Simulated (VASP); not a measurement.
# PbSe (Fm-3m) in VASP: notebook

The runs below take PbSe through vibrations by perturbation theory, with LDA.

All numbers are computed with VASP 6.6.1; they aren't measurements. Logs are shortened: lines on timing, memory, paths and dates and some standing lists are left out, and cuts for length are marked.

**1. The cell of the first run**

The structure is cubic, space group Fm-3m (No. 225). The conventional cell has a = 5.876 Å, b = 5.876 Å, c = 5.876 Å, α = 90.00°, β = 90.00°, γ = 90.00°. Within 3.9 Å of Se (site symmetry m-3m) lie 6 Pb at 2.94 Å. Pb (site symmetry m-3m) has 6 Se at 2.94 Å within 3.9 Å.

**2. Vibrations by perturbation theory, LDA (25.36 Å³/atom, zone-centre modes at volume x 0.92)**

INCAR

```
PREC     = Accurate       # precision mode
ENCUT    = 520            # plane-wave cutoff, eV
EDIFF    = 1E-8           # SCF threshold, eV
ISMEAR   = 0              # smearing method
SIGMA    = 0.01           # smearing width, eV
LREAL    = False          # projectors in reciprocal space
LASPH    = True           # aspherical terms in the spheres
NELM     = 60             # most SCF steps
ALGO     = Normal         # electronic algorithm
ISIF     = 2              # what is computed and relaxed
LWAVE    = False          # write WAVECAR
LCHARG   = False          # write CHGCAR
IBRION   = 8              # ionic algorithm
NSW      = 1              # ionic steps
```

KPOINTS

```
regular mesh
0
Gamma
  12 12 12
```

POSCAR

```
PbSe
1.0
    0.0000000000      2.9381555889      2.9381555889
    2.9381555889      0.0000000000      2.9381555889
    2.9381555889      2.9381555889      0.0000000000
Se Pb
1 1
Direct
    0.5000000000      0.5000000000      0.5000000000
    0.0000000000      0.0000000000      0.0000000000
```

Potentials or basis: VASP PAW LDA potentials, release 64 (Se, Pb_d).

The run is started by

```console
$ cat potpaw_LDA.64/Se/POTCAR potpaw_LDA.64/Pb_d/POTCAR > POTCAR
$ mpirun -np 1 vasp_std > vasp.out
```

OUTCAR:

```text
PREC = Accurate
   ENCUT = 520
   EDIFF = 1E-8
   ISMEAR = 0
   LREAL = False
   LASPH = True
   NELM = 60
   ISIF = 2
   IBRION = 8
   NSW = 1

 ion  position               nearest neighbor table
   1  0.500  0.500  0.500-   2 2.94   2 2.94   2 2.94   2 2.94   2 2.94   2 2.94
   2  0.000  0.000  0.000-   1 2.94   1 2.94   1 2.94   1 2.94   1 2.94   1 2.94

  LATTYP: Found a face centered cubic cell.
 ALAT       =     5.8763111778

  Lattice vectors:

 A1 = (   0.0000000000,   2.9381555889,   2.9381555889)
 A2 = (   2.9381555889,   0.0000000000,   2.9381555889)
 A3 = (   2.9381555889,   2.9381555889,   0.0000000000)

Analysis of symmetry for initial positions (statically):
=====================================================================
 Subroutine PRICEL returns:
 Original cell was already a primitive cell.

 Routine SETGRP: Setting up the symmetry group for a
 face centered cubic supercell.

 Subroutine GETGRP returns: Found 48 space group operations
 (whereof 48 operations were pure point group operations)
 out of a pool of 48 trial point group operations.

The static configuration has the point symmetry O_h .

Analysis of symmetry for dynamics (positions and initial velocities):
=====================================================================
 Subroutine PRICEL returns:
 Original cell was already a primitive cell.

 Routine SETGRP: Setting up the symmetry group for a
 face centered cubic supercell.

 Subroutine GETGRP returns: Found 48 space group operations
 (whereof 48 operations were pure point group operations)
 out of a pool of 48 trial point group operations.

The dynamic configuration has the point symmetry O_h .

 Subroutine INISYM returns: Found 48 space group operations
 (whereof 48 operations are pure point group operations),
 and found     1 'primitive' translations

[... 568 lines left out ...]
  in kB       59.8401974     59.8401974     59.8401974      0.0000000      0.0000000     -0.0000000
  external PRESSURE =      59.8401974 kB  Pullay stress =       0.0000000 kB

 VOLUME and BASIS-vectors are now :
 -----------------------------------------------------------------------------
  energy-cutoff  :      520.00
  volume of cell :       50.73
      direct lattice vectors                 reciprocal lattice vectors
     0.000000000  2.938155589  2.938155589    -0.170174786  0.170174786  0.170174786
     2.938155589  0.000000000  2.938155589     0.170174786 -0.170174786  0.170174786
     2.938155589  2.938155589  0.000000000     0.170174786  0.170174786 -0.170174786

 POSITION                                       TOTAL-FORCE (eV/Angst)
 -----------------------------------------------------------------------------------
      2.93816      2.93816      2.93816        -0.000000      0.000000     -0.000000
      0.00000      0.00000      0.00000         0.000000     -0.000000      0.000000
 -----------------------------------------------------------------------------------
    total drift:                                0.000000     -0.000000     -0.000000

  FREE ENERGIE OF THE ION-ELECTRON SYSTEM (eV)
  ---------------------------------------------------
  free  energy   TOTEN  =        -9.3775745280 eV

  energy  without entropy=       -9.3775745280  energy(sigma->0) =       -9.37757453

[... ionic steps 2 to 3 ...]

--------------------------------------- Ionic step        4  -------------------------------------------

------------------------ aborting loop because EDIFF is reached ----------------------------------------

[... ionic steps 5 to 6 ...]

--------------------------------------- Ionic step        7  -------------------------------------------

 Free energy of the ion-electron system (eV)
  ---------------------------------------------------
  ---------------------------------------------------
  free energy    TOTEN  =        -0.33364759 eV

  energy without entropy =       -0.33364759

------------------------ aborting loop because EDIFF is reached ----------------------------------------

 INTERNAL STRAIN TENSOR  FOR ION    2  DIRECTION 1   (eV/Angst):
 -----------------------------------------------------------------------------
     0.02323 -0.00000 -0.00000
    -0.00000 -0.00094  0.00000
     0.00000  0.00000 -0.00094

 INTERNAL STRAIN TENSOR FOR ION    2 for displacements in x,y,z  (eV/Angst):
          X           Y           Z          XY          YZ          ZX
  --------------------------------------------------------------------------------
  x     0.00000     0.00000     0.00000     0.00000     0.00000     0.00000
  y     0.00000     0.00000     0.00000     0.00000     0.00000     0.00000
  z     0.00000     0.00000     0.00000     0.00000     0.00000     0.00000

 SECOND DERIVATIVES (NOT SYMMETRIZED)
 ------------------------------------
               1X          1Y          1Z          2X          2Y          2Z
  1X    -1.747443    0.000000    0.000000    1.747443    0.000000    0.000000
  1Y     0.000000   -1.747443    0.000000    0.000000    1.747443    0.000000
  1Z     0.000000    0.000000   -1.747443    0.000000    0.000000    1.747443
  2X     1.746111    0.000000    0.000000   -1.746111    0.000000    0.000000
  2Y     0.000000    1.746111    0.000000    0.000000   -1.746111    0.000000
  2Z     0.000000    0.000000    1.746111    0.000000    0.000000   -1.746111

 Eigenvectors and eigenvalues of the dynamical matrix
 ----------------------------------------------------

   1 f  =    2.732829 THz    17.170874 2PiTHz   91.157379 cm-1    11.302069 meV
             X         Y         Z           dx          dy          dz
      2.938156  2.938156  2.938156    -0.851013    0.000000    0.000000
      0.000000  0.000000  0.000000     0.525145    0.000000    0.000000
[... 21 lines left out ...]
   6 f/i=    0.000466 THz     0.002926 2PiTHz    0.015531 cm-1     0.001926 meV
             X         Y         Z           dx          dy          dz
      2.938156  2.938156  2.938156     0.000000    0.093534   -0.516748
      0.000000  0.000000  0.000000     0.000000    0.151574   -0.837406

--------------------------------------------------------------------------------------------------------

 ELASTIC MODULI CONTR FROM IONIC RELAXATION (kBar)
 Direction    XX          YY          ZZ          XY          YZ          ZX
 --------------------------------------------------------------------------------
 XX           0.0000      0.0000      0.0000      0.0000      0.0000      0.0000
 YY           0.0000      0.0000      0.0000      0.0000      0.0000      0.0000
 ZZ           0.0000      0.0000      0.0000      0.0000      0.0000      0.0000
 XY           0.0000      0.0000      0.0000      0.0000      0.0000      0.0000
 YZ           0.0000      0.0000      0.0000      0.0000      0.0000      0.0000
 ZX           0.0000      0.0000      0.0000      0.0000      0.0000      0.0000
 --------------------------------------------------------------------------------
```

Wall time 2.4 min (1 thread of Intel Xeon 6975P-C (Granite Rapids), shared host); peak memory 0.43 GiB.

What came out:

```yaml
Highest_phonon_frequency_at_Γ_LO-TO_splitting_left_out: 91 cm⁻¹
```

Phonon frequencies in cm⁻¹ (negative: imaginary):
| q point | frequencies |
| --- | --- |
| (0.000, 0.000, 0.000) | 0 0 0 91 91 91 |

Caveat: the cell differs from its parent crystal (zone-centre modes at volume x 0.92); the cell stands under pressure or tension, which shifts response properties; spin-orbit coupling is left out, which moves the levels of the heavy elements.

**3. Vibrations by perturbation theory, LDA (27.02 Å³/atom, zone-centre modes at volume x 0.98)**

INCAR

```
PREC = Accurate
ENCUT = 520
EDIFF = 1E-8
ISMEAR = 0
SIGMA = 0.01
LREAL = False
LASPH = True
NELM = 100
ALGO = Normal
ISIF = 2
LWAVE = False
LCHARG = False
GGA = CA
NBANDS = 17
IBRION = 8
NSW = 1
```

KPOINTS

```
Automatic mesh
0
Gamma
  12 12 12
```

POSCAR

```
PbSe
1.0
    0.0000000000      3.0006882159      3.0006882159
    3.0006882159      0.0000000000      3.0006882159
    3.0006882159      3.0006882159      0.0000000000
Se Pb
1 1
Direct
    0.5000000000      0.5000000000      0.5000000000
    0.0000000000      0.0000000000      0.0000000000
```

Potentials or basis: VASP PAW LDA potentials, release 64 (Se, Pb_d).

The run is started by

```console
$ cat potpaw_LDA.64/Se/POTCAR potpaw_LDA.64/Pb_d/POTCAR > POTCAR
$ mpirun -np 1 vasp_std > vasp.out
```

OUTCAR:

```text
PREC = Accurate
   ENCUT = 520
   EDIFF = 1E-8
   ISMEAR = 0
   LREAL = False
   LASPH = True
   NELM = 100
   ISIF = 2
   GGA = CA
   IBRION = 8
   NSW = 1

 ion  position               nearest neighbor table
   1  0.500  0.500  0.500-   2 3.00   2 3.00   2 3.00   2 3.00   2 3.00   2 3.00
   2  0.000  0.000  0.000-   1 3.00   1 3.00   1 3.00   1 3.00   1 3.00   1 3.00

  LATTYP: Found a face centered cubic cell.
 ALAT       =     6.0013764318

  Lattice vectors:

 A1 = (   0.0000000000,   3.0006882159,   3.0006882159)
 A2 = (   3.0006882159,   0.0000000000,   3.0006882159)
 A3 = (   3.0006882159,   3.0006882159,   0.0000000000)

Analysis of symmetry for initial positions (statically):
=====================================================================
 Subroutine PRICEL returns:
 Original cell was already a primitive cell.

 Routine SETGRP: Setting up the symmetry group for a
 face centered cubic supercell.

 Subroutine GETGRP returns: Found 48 space group operations
 (whereof 48 operations were pure point group operations)
 out of a pool of 48 trial point group operations.

The static configuration has the point symmetry O_h .

Analysis of symmetry for dynamics (positions and initial velocities):
=====================================================================
 Subroutine PRICEL returns:
 Original cell was already a primitive cell.

 Routine SETGRP: Setting up the symmetry group for a
 face centered cubic supercell.

 Subroutine GETGRP returns: Found 48 space group operations
 (whereof 48 operations were pure point group operations)
 out of a pool of 48 trial point group operations.

The dynamic configuration has the point symmetry O_h .

 Subroutine INISYM returns: Found 48 space group operations
 (whereof 48 operations are pure point group operations),
 and found     1 'primitive' translations

----------------------------------------------------------------------------------------

                                     Primitive cell

  volume of cell :      54.0372

  direct lattice vectors                    reciprocal lattice vectors
     0.000000000  3.000688216  3.000688216    -0.166628441  0.166628441  0.166628441
     3.000688216  0.000000000  3.000688216     0.166628441 -0.166628441  0.166628441
     3.000688216  3.000688216  0.000000000     0.166628441  0.166628441 -0.166628441

  length of vectors
     4.243613971  4.243613971  4.243613971     0.288608926  0.288608926  0.288608926

  position of ions in fractional coordinates (direct lattice)
     0.500000000  0.500000000  0.500000000
     0.000000000  0.000000000  0.000000000

  ion indices of the primitive-cell ions
   primitive index   ion index
                 1           1
                 2           2

[... 127 lines left out ...]

 k-point     1 :       0.0000    0.0000    0.0000
  band No.  band energies     occupation
      1     -11.2207      2.00000
      2     -11.2207      2.00000
      3     -11.2153      2.00000
      4     -11.2153      2.00000
      5     -11.2153      2.00000
      6      -8.4609      2.00000
[... 457 lines left out ...]
      4     -11.1835      2.00000
      5     -11.1738      2.00000
      6      -7.0962      2.00000
[... 9 lines left out ...]
     16      14.9997      0.00000
     17      17.1465      0.00000

 [... further k-points ...]

------------------------ aborting loop because EDIFF is reached ----------------------------------------

  FORCE on cell =-STRESS in cart. coord.  units (eV):
  Direction    XX          YY          ZZ          XY          YZ          ZX
  --------------------------------------------------------------------------------------
  -------------------------------------------------------------------------------------
  Total        0.4474462      0.4474462      0.4474462      0.0000000     -0.0000000      0.0000000
  in kB       13.2665734     13.2665734     13.2665734      0.0000000     -0.0000000      0.0000000
  external PRESSURE =      13.2665734 kB  Pullay stress =       0.0000000 kB

 VOLUME and BASIS-vectors are now :
 -----------------------------------------------------------------------------
  energy-cutoff  :      520.00
  volume of cell :       54.04
      direct lattice vectors                 reciprocal lattice vectors
     0.000000000  3.000688216  3.000688216    -0.166628441  0.166628441  0.166628441
     3.000688216  0.000000000  3.000688216     0.166628441 -0.166628441  0.166628441
     3.000688216  3.000688216  0.000000000     0.166628441  0.166628441 -0.166628441

 POSITION                                       TOTAL-FORCE (eV/Angst)
 -----------------------------------------------------------------------------------
      3.00069      3.00069      3.00069        -0.000000     -0.000000     -0.000000
      0.00000      0.00000      0.00000         0.000000      0.000000      0.000000
 -----------------------------------------------------------------------------------
    total drift:                                0.000000     -0.000000     -0.000000

  FREE ENERGIE OF THE ION-ELECTRON SYSTEM (eV)
  ---------------------------------------------------
  free  energy   TOTEN  =        -9.4514916768 eV

  energy  without entropy=       -9.4514915958  energy(sigma->0) =       -9.45149164

[... ionic steps 2 to 3 ...]

--------------------------------------- Ionic step        4  -------------------------------------------

------------------------ aborting loop because EDIFF is reached ----------------------------------------

[... ionic steps 5 to 6 ...]

--------------------------------------- Ionic step        7  -------------------------------------------

 Free energy of the ion-electron system (eV)
  ---------------------------------------------------
  ---------------------------------------------------
  free energy    TOTEN  =        -0.33455475 eV

  energy without entropy =       -0.33455475

------------------------ aborting loop because EDIFF is reached ----------------------------------------

 INTERNAL STRAIN TENSOR  FOR ION    2  DIRECTION 1   (eV/Angst):
 -----------------------------------------------------------------------------
     0.01999 -0.00000  0.00000
     0.00000 -0.00118 -0.00000
    -0.00000 -0.00000 -0.00118

 INTERNAL STRAIN TENSOR FOR ION    2 for displacements in x,y,z  (eV/Angst):
          X           Y           Z          XY          YZ          ZX
  --------------------------------------------------------------------------------
  x     0.00000     0.00000     0.00000     0.00000     0.00000     0.00000
  y     0.00000     0.00000     0.00000     0.00000     0.00000     0.00000
  z     0.00000     0.00000     0.00000     0.00000     0.00000     0.00000

 SECOND DERIVATIVES (NOT SYMMETRIZED)
 ------------------------------------
               1X          1Y          1Z          2X          2Y          2Z
  1X    -0.627838    0.000000    0.000000    0.627838    0.000000    0.000000
  1Y     0.000000   -0.627838    0.000000    0.000000    0.627838    0.000000
  1Z     0.000000    0.000000   -0.627838    0.000000    0.000000    0.627838
  2X     0.619329    0.000000    0.000000   -0.619329    0.000000    0.000000
  2Y     0.000000    0.619329    0.000000    0.000000   -0.619329    0.000000
  2Z     0.000000    0.000000    0.619329    0.000000    0.000000   -0.619329

 Eigenvectors and eigenvalues of the dynamical matrix
 ----------------------------------------------------

   1 f  =    1.635192 THz    10.274216 2PiTHz   54.544144 cm-1     6.762609 meV
             X         Y         Z           dx          dy          dz
      3.000688  3.000688  3.000688    -0.852516    0.000000    0.000000
      0.000000  0.000000  0.000000     0.522700    0.000000    0.000000
[... 21 lines left out ...]
   6 f/i=    0.004971 THz     0.031237 2PiTHz    0.165831 cm-1     0.020560 meV
             X         Y         Z           dx          dy          dz
      3.000688  3.000688  3.000688     0.000000   -0.522700    0.000000
      0.000000  0.000000  0.000000     0.000000   -0.852516    0.000000

--------------------------------------------------------------------------------------------------------

 ELASTIC MODULI CONTR FROM IONIC RELAXATION (kBar)
 Direction    XX          YY          ZZ          XY          YZ          ZX
 --------------------------------------------------------------------------------
 XX           0.0000      0.0000      0.0000      0.0000      0.0000      0.0000
 YY           0.0000      0.0000      0.0000      0.0000      0.0000      0.0000
 ZZ           0.0000      0.0000      0.0000      0.0000      0.0000      0.0000
 XY           0.0000      0.0000      0.0000      0.0000      0.0000      0.0000
 YZ           0.0000      0.0000      0.0000      0.0000      0.0000      0.0000
 ZX           0.0000      0.0000      0.0000      0.0000      0.0000      0.0000
 --------------------------------------------------------------------------------
```

stdout:

```text
POSCAR found type information on POSCAR SePb
 POSCAR found :  2 types and       2 ions
 scaLAPACK will be used
 LDA part: xc-table for (Slater(with rela. corr.)+CA(PZ))
 , standard interpolation
 POSCAR, INCAR and KPOINTS ok, starting setup
 FFT: planning ... GRIDC
 FFT: planning ... GRID_SOFT
 FFT: planning ... GRID
 WAVECAR not read
 entering main loop
 Linear response reoptimize wavefunctions to high precision
 Linear response DOF=           2
 Linear response progress:
 first order change of Fermi-energy   0.31334E-03
 force on displaced ion       1 direction 1 :  -0.628   0.000   0.000
 Linear response progress:
 first order change of Fermi-energy   0.64785E-04
 force on displaced ion       2 direction 1 :  -0.619   0.000   0.000
 Linear response finished
```

Wall time 2.7 min (1 thread of Intel Xeon 6975P-C (Granite Rapids), shared host); peak memory 0.42 GiB.

Results:

```
Highest phonon frequency at Γ, LO-TO splitting left out : 55 cm⁻¹
```

Phonon frequencies in cm⁻¹ (negative: imaginary):
```
              q point     frequencies
(0.000, 0.000, 0.000)  0 0 0 55 55 55
```

Caveat: the cell differs from its parent crystal (zone-centre modes at volume x 0.98); the cell stands under pressure or tension, which shifts response properties; spin-orbit coupling is left out, which moves the levels of the heavy elements.
